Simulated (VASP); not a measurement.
# A VASP 6.6.1 single-point calculation on LaAs

INCAR

```
LREAL = .FALSE.
ENCUT = 520
NSW = 0
ISMEAR = -1
PREC = Accurate
GGA = PE
LASPH = .TRUE.
EDIFF = 0.001
NELM = 120
IBRION = -1
NBANDS = 15
ISIF = 2
SIGMA = 0.02
LCHARG = .FALSE.
LWAVE = .FALSE.
```

KPOINTS

```
KPOINTS created by Atomic Simulation Environment
0
Gamma
8 8 8
0 0 0
```

POSCAR

```
La As
 1.0000000000000000
    -0.0000000000000000    3.1020285084932606    3.1020285084932606
     3.1020285084932606    0.0000000000000000    3.1020285084932606
     3.1020285084932606    3.1020285084932606   -0.0000000000000000
 La  As
   1   1
Cartesian
  3.1020285084932602  3.1020285084932602  3.1020285084932602
 -0.0000000000000000  0.0000000000000000 -0.0000000000000000
```

The recommended PBE PAW datasets give the neutral cell 16 valence electrons.

Command

```
mpirun -np 1 vasp_std
```

Q: How does this run end, and what does it give?

A: It converged. Results: gap between bands v and c on the k mesh -0.18 eV (bands overlap: a metal); least direct gap on the k mesh 0.13 eV; pressure -0.1 GPa. Band v is the last that the valence electrons fill when counted band by band, and c is the next.

OSZICAR

```
N       E                     dE             d eps       ncg     rms          rms(c)
DAV:   1     0.127930816867E+03    0.12793E+03   -0.62383E+03   878   0.137E+03
DAV:   2     0.247667652792E+00   -0.12768E+03   -0.11639E+03  1108   0.203E+02
DAV:   3    -0.121215341668E+02   -0.12369E+02   -0.12035E+02  1166   0.983E+01
DAV:   4    -0.128780534778E+02   -0.75652E+00   -0.75228E+00  1631   0.158E+01
DAV:   5    -0.128988595798E+02   -0.20806E-01   -0.20803E-01  1058   0.266E+00    0.331E+00
DAV:   6    -0.126917845922E+02    0.20707E+00   -0.76941E-01  1473   0.396E+00    0.198E+00
DAV:   7    -0.126925606466E+02   -0.77605E-03   -0.89060E-02  1397   0.193E+00    0.931E-01
DAV:   8    -0.127017265403E+02   -0.91659E-02   -0.26721E-02  1415   0.158E+00    0.212E-01
DAV:   9    -0.127017175300E+02    0.90103E-05   -0.28386E-03  1351   0.667E-01
   1 F= -.12701718E+02 E0= -.12701679E+02  d E =-.766535E-04
```

On sound settings PBE gives a gap of -0.18 eV on its mesh and a pressure of -0.3 GPa for the intended cell.

Cost: the VASP run behind this (2 atoms in its input) took 21 s (wall time) on one MPI rank of Intel Xeon Platinum 8488C. The host was shared, so the time is rough.
